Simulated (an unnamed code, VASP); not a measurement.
# Ti32NO63 (N_O, layer 4) in two plane-wave programs

Wanted: the spread between two codes on one cell, functional and k mesh. The cell is taken from a series of runs on this material, whose earlier steps may have relaxed or scaled it; both programs get it as it stands.

Method: plane waves, with VASP 6.6.1 beside it; single point at PBEsol, in the unnamed code.

### Step 1. Starting point

The cell holds 96 atoms: 32 Ti, 63 O and 1 N. Cell: a = 9.091 Å, b = 11.039 Å, c = 22.000 Å, α = 90.0°, β = 90.0°, γ = 90.0°. It derives from TiO2 (TiO2 (Pbcn)), repeated 2×2×1. Vacuum lies along c. Nearest the centre at fractional (0.612, 0.441, 0.518): N96 at 0.03 Å, Ti21 at 1.91 Å, Ti16 at 2.00 Å, Ti2 at 2.07 Å, O43 at 2.54 Å, O55 at 2.59 Å, O95 at 2.76 Å, O85 at 2.77 Å.

### Step 2. The unnamed code: single point, PBEsol

The unnamed code runs on its PAW soft_1 files.

A single point gives forces, pressure and levels at one fixed geometry, so differences don't come from the geometry; what else differs is listed under the comparison.

Contents of input.yaml:

```yaml
crystal:
  lattice:
    - [9.0907, 0.0, 0.0]
    - [0.0, 11.039238, 0.0]
    - [0.0, 0.0, 22.0]
  atoms:
    - { symbol: Ti, position: [0.22113347, 0.33576285, 0.33567655] }
    - { symbol: Ti, position: [0.47890267, 0.41903532, 0.44206345] }
    - { symbol: Ti, position: [0.26817399, 0.16790045, 0.44164954] }
    - { symbol: Ti, position: [0.52807482, 0.08364185, 0.33584885] }
    - { symbol: Ti, position: [0.23117592, 0.33120821, 0.55674984] }
    - { symbol: Ti, position: [0.47397712, 0.41581919, 0.66291223] }
    - { symbol: Ti, position: [0.2799394, 0.16650962, 0.66357498] }
    - { symbol: Ti, position: [0.51871954, 0.08066294, 0.55752524] }
    - { symbol: O, position: [0.36167302, 0.30990424, 0.48150226] }
    - { symbol: O, position: [0.12504607, 0.45641349, 0.29753855] }
    - { symbol: O, position: [0.38881283, 0.44186895, 0.36464879] }
    - { symbol: O, position: [0.1340081, 0.31705844, 0.40893975] }
    - { symbol: O, position: [0.35999617, 0.19018617, 0.36769455] }
    - { symbol: O, position: [0.1157469, 0.06660728, 0.40870358] }
    - { symbol: O, position: [0.38812687, 0.06022254, 0.48160061] }
    - { symbol: O, position: [0.12148893, 0.20697705, 0.29811958] }
    - { symbol: O, position: [0.38164055, 0.29357572, 0.70122708] }
    - { symbol: O, position: [0.11179646, 0.44071602, 0.51825772] }
    - { symbol: O, position: [0.39001963, 0.43293275, 0.58827529] }
    - { symbol: O, position: [0.14272336, 0.31303943, 0.63204854] }
    - { symbol: O, position: [0.36724777, 0.18401973, 0.59058315] }
    - { symbol: O, position: [0.11108106, 0.0616599, 0.63186958] }
    - { symbol: O, position: [0.37123935, 0.04352427, 0.70166252] }
    - { symbol: O, position: [0.13803611, 0.1910214, 0.51812492] }
    - { symbol: Ti, position: [0.2205832, 0.834082, 0.33593525] }
    - { symbol: Ti, position: [0.4805331, 0.91846429, 0.44220273] }
    - { symbol: Ti, position: [0.26666317, 0.67023767, 0.44192444] }
    - { symbol: Ti, position: [0.52743455, 0.58165084, 0.33573393] }
    - { symbol: Ti, position: [0.23051049, 0.83144278, 0.55786008] }
    - { symbol: Ti, position: [0.4714529, 0.91598415, 0.66374249] }
    - { symbol: Ti, position: [0.27715191, 0.66681338, 0.66432098] }
    - { symbol: Ti, position: [0.51693791, 0.58404111, 0.55725598] }
    - { symbol: O, position: [0.36016677, 0.81084749, 0.48199478] }
    - { symbol: O, position: [0.12825937, 0.95718708, 0.29778451] }
    - { symbol: O, position: [0.38866266, 0.94054751, 0.36769362] }
    - { symbol: O, position: [0.13204492, 0.81712038, 0.40866813] }
    - { symbol: O, position: [0.35863923, 0.69115663, 0.36776274] }
    - { symbol: O, position: [0.11433239, 0.56669485, 0.40878144] }
    - { symbol: O, position: [0.38421617, 0.56108076, 0.48090778] }
    - { symbol: O, position: [0.12009919, 0.7068725, 0.29792848] }
    - { symbol: O, position: [0.38019833, 0.79314781, 0.70207466] }
    - { symbol: O, position: [0.11099981, 0.94023913, 0.51811937] }
    - { symbol: O, position: [0.38304217, 0.93391441, 0.59090937] }
    - { symbol: O, position: [0.13875833, 0.81181708, 0.63308063] }
    - { symbol: O, position: [0.36145428, 0.68469017, 0.59104661] }
    - { symbol: O, position: [0.10950828, 0.56164608, 0.63210786] }
[... 2 lines left out ...]
    - { symbol: Ti, position: [0.72061534, 0.33264941, 0.33586106] }
    - { symbol: Ti, position: [0.98116307, 0.41889706, 0.44188282] }
    - { symbol: Ti, position: [0.76716273, 0.16867916, 0.44212199] }
    - { symbol: Ti, position: [1.02824656, 0.08433145, 0.3355243] }
    - { symbol: Ti, position: [0.73732498, 0.32763737, 0.55886747] }
    - { symbol: Ti, position: [0.97274433, 0.41714958, 0.66444953] }
    - { symbol: Ti, position: [0.77993125, 0.1648164, 0.66467566] }
    - { symbol: Ti, position: [1.02006238, 0.08049968, 0.55749928] }
[... 9 lines left out ...]
    - { symbol: "N", position: [0.60844538, 0.43914491, 0.51801718] }
[... 6 lines left out ...]
    - { symbol: Ti, position: [0.71880941, 0.83279964, 0.33555628] }
    - { symbol: Ti, position: [0.9793025, 0.91942346, 0.44180761] }
    - { symbol: Ti, position: [0.76769172, 0.66809881, 0.44184057] }
    - { symbol: Ti, position: [1.02689111, 0.58432416, 0.33572041] }
    - { symbol: Ti, position: [0.73241237, 0.83159765, 0.5572111] }
    - { symbol: Ti, position: [0.97076753, 0.9145556, 0.66410826] }
    - { symbol: Ti, position: [0.77596989, 0.66493844, 0.66324945] }
    - { symbol: Ti, position: [1.01801531, 0.58172093, 0.55749035] }
[... 8 lines left out ...]
    - { symbol: O, position: [0.87525239, 0.79400796, 0.70151312] }
    - { symbol: O, position: [0.61129623, 0.93945361, 0.5179788] }
    - { symbol: O, position: [0.88315319, 0.93374925, 0.59100072] }
    - { symbol: O, position: [0.63866521, 0.81070861, 0.63121237] }
    - { symbol: O, position: [0.86505968, 0.68363173, 0.59060097] }
    - { symbol: O, position: [0.60836726, 0.56315443, 0.63340403] }
    - { symbol: O, position: [0.87116967, 0.54378812, 0.70176571] }
    - { symbol: O, position: [0.63786798, 0.68972637, 0.51726937] }
basis:
  ecutwfc: 420
  xc_grid: 2
hamiltonian:
  xc: pbesol
  pseudopotentials: { kind: paw, paw: { folder: soft_1 }, xc_functional: pbe }
kpoints:
  mp_grid: { grid: [1, 1, 1] }
magnetization:
  spin_polarized: true
  initial_magnetization: 1
  spin_locking: { lock_magnetization: hard }
scf:
  occupations: { method: fermi_dirac, width: 0.01 }
  max_iter: 80
output:
  forces: true
  eigenvalues: true
  eigenstates: { localisation: true }
  populations: true
  write_density: true
  write_potential: true
  volumetric_format: npy
checkpoint:
  write: "../layer4_M1.point.pbesol.run"
  compress: false
  write_wavefunctions: false
  write_every: 100000
```

The run is started by

```sh
> dft run input.yaml --threads 32 --pin off --max-ram 84787MiB --backend cuda --events-out ev --progress --plain --runs-dir out --max-vram 78GiB
```

Output:

```text
Engine: dft, aarch64-unknown-linux-gnu
[...]
Pseudopotential: Ti, paw, valence charge 12, recommended cutoff 420 eV (normal), soft_1/Ti.paw
Pseudopotential: O, paw, valence charge 6, recommended cutoff 420 eV (normal), soft_1/O.paw
Pseudopotential: N, paw, valence charge 5, recommended cutoff 420 eV (normal), soft_1/N.paw
Functional definition: PBEsol
[...]
Crystal: 96 atoms, lattice volume = 2207.797 Å³
Basis set: ecut = 420 eV, 43131 PW (Γ), exchange–correlation on 128×150×300 points (8 copies of the dense FFT grid, shifted against one another)
Bands: 480, of which v1, the nominal top of the filled ones, is band 384 counted from 1 (383 counted from 0)
[...]
Space group: P1 (ITA 1), of the structure as read, at distance tolerance 1.3e-4 Å
[...]
spin=Collinear: Resta preconditioning applied to the charge; magnetization (m = ρ↑ − ρ↓) channel mixes plain (no charge-response kernel on spin).
SCF iter   2: F=—  HF=-115000.978244 eV  |F-HF|=—  |Δ(HF+E_count)|=    1.34e2  Δρ=1.79e-2 (↑1.77e-2 ↓1.79e-2)  dr2=2.57e1  dr2_m=1.37e-1  M=1.000 μB ∫|m|=1.065 μB  β_m=0.32  ethr=3.10e-3  ⟨swp⟩=4.0  H [...]
[...]
SCF iter   4: F=—  HF=-114995.696527 eV  |F-HF|=—  |Δ(HF+E_count)|=   9.04e-1  Δρ=7.93e-3 (↑7.93e-3 ↓7.75e-3)  dr2=6.17e0  dr2_m=1.79e-2  M=1.000 μB ∫|m|=1.112 μB  β_m=0.46  ethr=1.13e-3  ⟨swp⟩=4.0  H [...]
SCF iter   5: F=—  HF=-114994.963184 eV  |F-HF|=—  |Δ(HF+E_count)|=   7.33e-1  Δρ=1.67e-3 (↑1.61e-3 ↓1.67e-3)  dr2=2.59e-1  dr2_m=4.84e-3  M=1.000 μB ∫|m|=1.168 μB  β_m=0.58  ethr=8.04e-4  ⟨swp⟩=2.0   [...]
[...]
SCF 1 converged in 17 iterations: F = -114994.992986 eV  dr2 = 3.68e-9
[...]
SCF converged after 17 iterations
[...]
--- Löwdin populations: 96 sites ---
[...]
spilling = 0.003374 (of n_electrons = 767.000000)
[...]
```

Wall time 3.7 s (1 × NVIDIA GB200 (shared by up to 2 runs) with 32 threads of Arm Neoverse V2, shared host); peak memory 1.8 GiB.

### Step 3. VASP: single point, PBEsol

The same cell, functional, mesh and smearing now go to VASP, with its own data sets and cutoff.

Lines of VASP's logs that name or quote its potential files are left out.

Contents of INCAR:

```
SYSTEM = Ti32NO63
PREC = Accurate
ENCUT = 520
EDIFF = 1E-06
NELM = 200
ISMEAR = -1
SIGMA = 0.01
LREAL = Auto
ALGO = Normal
GGA = PS
NBANDS = 456
ISPIN = 2
MAGMOM = 0 -0.01 0 -0 -0 0 -0 -0 0 0 -0 0 -0 0 -0 -0.01 -0 0 -0 0 0.01 -0 0 -0 0 -0 0 -0 0 0 -0 -0 0.02 0 0.01 0 0 0 0 0 0 0 0.07 0.02 0 0 0 0 0 0 0 0 0 0 0 -0 -0 0 0 0 -0 0 0 0 0.02 0 0 0 0 0 0 0 0 0.01 0.01 -0 0 0 0.01 0 0 0 0 0 0.01 0.01 -0 0 0 0 0 0 0 0 0.03 0.52
LASPH = .TRUE.
LMAXMIX = 4
LORBIT = 11
LWAVE = .FALSE.
LCHARG = .FALSE.
ISIF = 2
NUPDOWN = 1
GGA_COMPAT = .FALSE.
NCORE = 2
```

Contents of POSCAR:

```
Ti32NO63
1.0
    9.0907000000      0.0000000000      0.0000000000
    0.0000000000     11.0392380000      0.0000000000
    0.0000000000      0.0000000000     22.0000000000
Ti O N
32 63 1
Direct
    0.2211334733      0.3357628515      0.3356765477
    0.4789026673      0.4190353226      0.4420634509
    0.2681739882      0.1679004488      0.4416495380
[... 1 atom line left out ...]
    0.2311759205      0.3312082140      0.5567498389
    0.4739771195      0.4158191936      0.6629122292
[... 1 atom line left out ...]
    0.5187195417      0.0806629356      0.5575252429
[... 2 atom lines left out ...]
    0.2666631747      0.6702376663      0.4419244419
    0.5274345516      0.5816508361      0.3357339312
[... 3 atom lines left out ...]
    0.5169379100      0.5840411102      0.5572559836
    0.7206153368      0.3326494072      0.3358610636
    0.9811630715      0.4188970630      0.4418828161
    0.7671627304      0.1686791646      0.4421219918
[... 1 atom line left out ...]
    0.7373249755      0.3276373680      0.5588674703
    0.9727443327      0.4171495792      0.6644495285
    0.7799312549      0.1648163997      0.6646756595
[... 3 atom lines left out ...]
    0.7676917245      0.6680988086      0.4418405701
[... 1 atom line left out ...]
    0.7324123671      0.8315976546      0.5572110987
[... 1 atom line left out ...]
    0.7759698925      0.6649384355      0.6632494519
    0.0180153088      0.5817209265      0.5574903518
    0.3616730186      0.3099042356      0.4815022617
[... 1 atom line left out ...]
    0.3888128347      0.4418689507      0.3646487924
[... 3 atom lines left out ...]
    0.3881268678      0.0602225410      0.4816006052
[... 2 atom lines left out ...]
    0.1117964558      0.4407160202      0.5182577234
    0.3900196335      0.4329327548      0.5882752914
[... 1 atom line left out ...]
    0.3672477676      0.1840197333      0.5905831532
[... 3 atom lines left out ...]
    0.3601667701      0.8108474921      0.4819947786
[... 5 atom lines left out ...]
    0.3842161659      0.5610807640      0.4809077791
[... 5 atom lines left out ...]
    0.3614542764      0.6846901687      0.5910466116
[... 1 atom line left out ...]
    0.3684525246      0.5413581915      0.7003543214
[... 1 atom line left out ...]
    0.8608189184      0.3101618617      0.4816091221
[... 1 atom line left out ...]
    0.8887982380      0.4396035888      0.3680982400
    0.6314180375      0.3154880712      0.4082269903
[... 1 atom line left out ...]
    0.6159828595      0.0658052496      0.4088051121
[... 3 atom lines left out ...]
    0.8852990774      0.4337836327      0.5911557973
    0.6423988994      0.3104958698      0.6332271690
    0.8676534846      0.1819716767      0.5915081081
[... 2 atom lines left out ...]
    0.6389218606      0.1885631114      0.5185130874
    0.8611095210      0.8094722665      0.4810755078
[... 2 atom lines left out ...]
    0.6320401076      0.8158006210      0.4087776426
[... 1 atom line left out ...]
    0.6151191664      0.5655934831      0.4089475405
    0.8859746045      0.5591537457      0.4818899864
[... 4 atom lines left out ...]
    0.6386652069      0.8107086101      0.6312123680
    0.8650596831      0.6836317267      0.5906009665
    0.6083672582      0.5631544334      0.6334040264
[... 1 atom line left out ...]
    0.6378679810      0.6897263664      0.5172693660
    0.6084453845      0.4391449063      0.5180171826
```

Contents of KPOINTS:

```
Automatic mesh
0
Gamma
1 1 1
0 0 0
```

The projector-augmented-wave data sets are Ti_sv, O and N (PBE family, release 64).

The run is started by

```sh
> mpirun -np 8 vasp_gam
```

Output:

```text
[banner, memory and clock lines left out]
running    8 mpi-ranks, on    1 nodes
[...]
|                                                                             |
|               ----> ADVICE to this user running VASP <----                  |
|                                                                             |
|     You enforced a specific xc type in the INCAR file but a different       |
|     [... a line on the potential file left out ...]
|     I HOPE YOU KNOW WHAT YOU ARE DOING!                                     |
|                                                                             |

 LDA part: xc-table for (Slater+PW92), standard interpolation
 POSCAR, INCAR and KPOINTS ok, starting setup
[...]
entering main loop
       N       E                     dE             d eps       ncg     rms          rms(c)
DAV:   1     0.138987815298E+05    0.13899E+05   -0.42571E+05  1944   0.184E+03
DAV:   2     0.222702674411E+04   -0.11672E+05   -0.11244E+05  2096   0.563E+02
DAV:   3    -0.715982925941E+03   -0.29430E+04   -0.28075E+04  2336   0.258E+02
DAV:   4    -0.110910089274E+04   -0.39312E+03   -0.39096E+03  2576   0.983E+01
[...]
DAV:  30    -0.881754342543E+03   -0.75866E-05   -0.37311E-07  1240   0.999E-04    0.470E-04
DAV:  31    -0.881754345388E+03   -0.28452E-05   -0.22604E-07  1112   0.737E-04    0.207E-04
DAV:  32    -0.881754346012E+03   -0.62454E-06   -0.10111E-07  1056   0.570E-04
   1 F= -.88175435E+03 E0= -.88175435E+03  d E =-.634837E-15  mag=     1.0002
```

Hardware: 8 MPI ranks of Intel Xeon Platinum 8488C (Sapphire Rapids), shared host.

OUTCAR, selected parts (step 3):

```text
  FREE ENERGIE OF THE ION-ELECTRON SYSTEM (eV)
  ---------------------------------------------------
  free  energy   TOTEN  =      -881.7543460124 eV

  energy  without entropy=     -881.7543460124  energy(sigma->0) =     -881.75434601

 magnetization (x)
# of ion       s       p       d       tot
------------------------------------------
    1        0.000   0.000   0.000   0.000
    2       -0.001  -0.001  -0.013  -0.014
    3        0.000   0.000   0.000   0.001
    4       -0.000   0.000  -0.000  -0.000
    5       -0.000  -0.000  -0.003  -0.003
    6       -0.000   0.001   0.005   0.006
    7        0.000  -0.000  -0.000  -0.000
    8       -0.000  -0.000  -0.001  -0.001
    9        0.000  -0.000   0.000   0.000
   10       -0.000   0.000   0.000   0.000
   11        0.000   0.000  -0.000  -0.000
   12        0.001   0.000   0.001   0.002
   13       -0.000  -0.000  -0.000  -0.000
[...]
--------------------------------------------------
tot          0.018   0.715  -0.010   0.723
```

The cell holds one magnetic atom, so no antiferromagnetic order fits into it. The PAW data sets were made with PBE, which is usual practice but a small mismatch for other functionals.

### Step 4. Differences

Known differences besides the PAW data sets themselves: VASP starts from the moments at which the unnamed code ended; the cutoff is 420 eV in the unnamed code and 520 eV in VASP (PREC = Accurate, projectors in real space); the unnamed code makes its cores anew for this functional, VASP keeps those of its PBE data sets; site moments are counted in spheres of each program's own size. Total energies have different zeros and are not compared.

The two programs side by side:

```
          quantity  unnamed  VASP  difference
 total moment (μB)    1.00  1.00        0.00
moment on N96 (μB)    0.52  0.48       +0.04
moment on O43 (μB)    0.07  0.07        0.00
```

Forces on 10 of the 96 atoms, picked by the larger force of the two programs (eV/Å; atoms numbered as in POSCAR):

```
atom         unnamed x, y, z            VASP x, y, z
 Ti4   -0.015, 0.000, -0.003  -0.113, -0.015, -0.043
 Ti7  -0.005, -0.006, -0.006    -0.116, 0.009, 0.031
 Ti9   -0.006, 0.006, -0.008    0.104, 0.000, -0.054
Ti15   -0.010, -0.008, 0.003    -0.115, 0.006, 0.061
Ti17   -0.003, 0.009, -0.005   0.108, -0.012, -0.049
Ti20    -0.002, 0.014, 0.013  -0.108, -0.001, -0.031
Ti22   -0.002, 0.001, -0.016     0.106, 0.022, 0.037
Ti25  -0.005, -0.013, -0.006   0.104, -0.029, -0.048
Ti30    0.013, 0.004, -0.013     0.111, 0.025, 0.023
Ti31  -0.007, -0.006, -0.003    -0.106, 0.009, 0.040
```

The forces differ by 40 meV/Å r.m.s., which is 98.9 % of the r.m.s. force of 0.04 eV/Å (both taken over all components).

### Step 5. Results

```yaml
r_m_s_force_difference_single_point_pbesol: 40 meV/Å
```

The r.m.s. force difference is 40 meV/Å (single point, PBEsol), beyond the 12 meV/Å picked in this series as the mark of a large difference. No further run was made for the single point, PBEsol pair, so its cause stays open. How closely two codes agree says nothing of how well the functional describes the real material.

[Lines on the potential files, build, host, timing and source positions are cut from VASP's logs without a mark.]

[Logs are printed without paths, hosts, clocks, repeated set-up lines and the standing remarks that a program may print on its own settings, such as how far it seeks lower states.]

[Hosts, paths, dates, database ids (printed as entryN), source tags and the programs' standing remarks are cut or masked in the printed files.]
